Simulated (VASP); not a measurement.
Wanted: the native input for a VASP 6.6.1 run.

| Property | Result |
| --- | --- |
| Task | single point |
| Functional | PBE |
| Potentials or basis | VASP PAW PBE potentials, release 64 (Y_sv, As, O) |
| Cutoff | 520 eV |
| k mesh | 3 × 3 × 3 |
| Occupations | methfessel-paxton, width 0.15 eV |
| Spin | no spin polarisation |
| Dipole correction | no |
| Further INCAR settings | ALGO = Normal; EDIFF = 1e-06; NBANDS = 48 |

The structure of Y2As2O7 (a cell with a defect) lies in POSCAR:

```
Y2As2O7
1.0
   -3.4660400000      3.4660400000      3.1536430000
    3.4660400000     -3.4660400000      3.1536430000
    3.4660400000      3.4660400000     -3.1536430000
Y As O
2 2 7
Direct
    0.0310291329      0.0033694695     -0.0110865714
    0.7497573726      0.2799229217      0.5122358657
    0.5160478561      0.5415491487      0.0474944028
    0.2742813820      0.7361632414      0.4931333741
    0.5079362872      0.2764451619      0.1351979492
    0.0457450318      0.3599678913      0.2975741769
    0.1425829535      0.3490547484      0.8442613184
    0.0710329545      0.7448020109      0.6670207211
    0.2308040479      0.9414716974      0.3364062446
    0.6671578617      0.5357280455      0.8212155659
    0.5901912145      0.7962677456      0.4145363296
```

The input as run:

INCAR

```
ALGO = Normal
EDIFF = 1E-6
ENCUT = 520
GGA = PE
ISIF = 2
ISMEAR = 1
LASPH = True
LCHARG = False
LREAL = False
LWAVE = False
NBANDS = 48
NELM = 60
PREC = Accurate
SIGMA = 0.15
```

KPOINTS

```
k-points
0
Gamma
  3 3 3
```

Potentials or basis: VASP PAW PBE potentials, release 64 (Y_sv, As, O).

Run with:

```console
$ cat potpaw_PBE.64/Y_sv/POTCAR potpaw_PBE.64/As/POTCAR potpaw_PBE.64/O/POTCAR > POTCAR
$ mpirun -np 1 vasp_std > vasp.out
```

Results of the run:

```
Pressure               : 5.4 GPa
Largest force          : 0.318 eV/Å
Band gap on the k mesh : 1.20 eV, indirect (least direct gap 1.22 eV)
```

Caveat: the k mesh is coarse (spacing up to 0.45 Å⁻¹), so the values aren't converged.

Run time: 4.4 min on 1 thread of Intel(R) Xeon(R) Platinum 8259CL CPU @ 2.50GHz (Skylake/Cascade Lake), with other jobs on the host, peak memory 0.38 GiB.
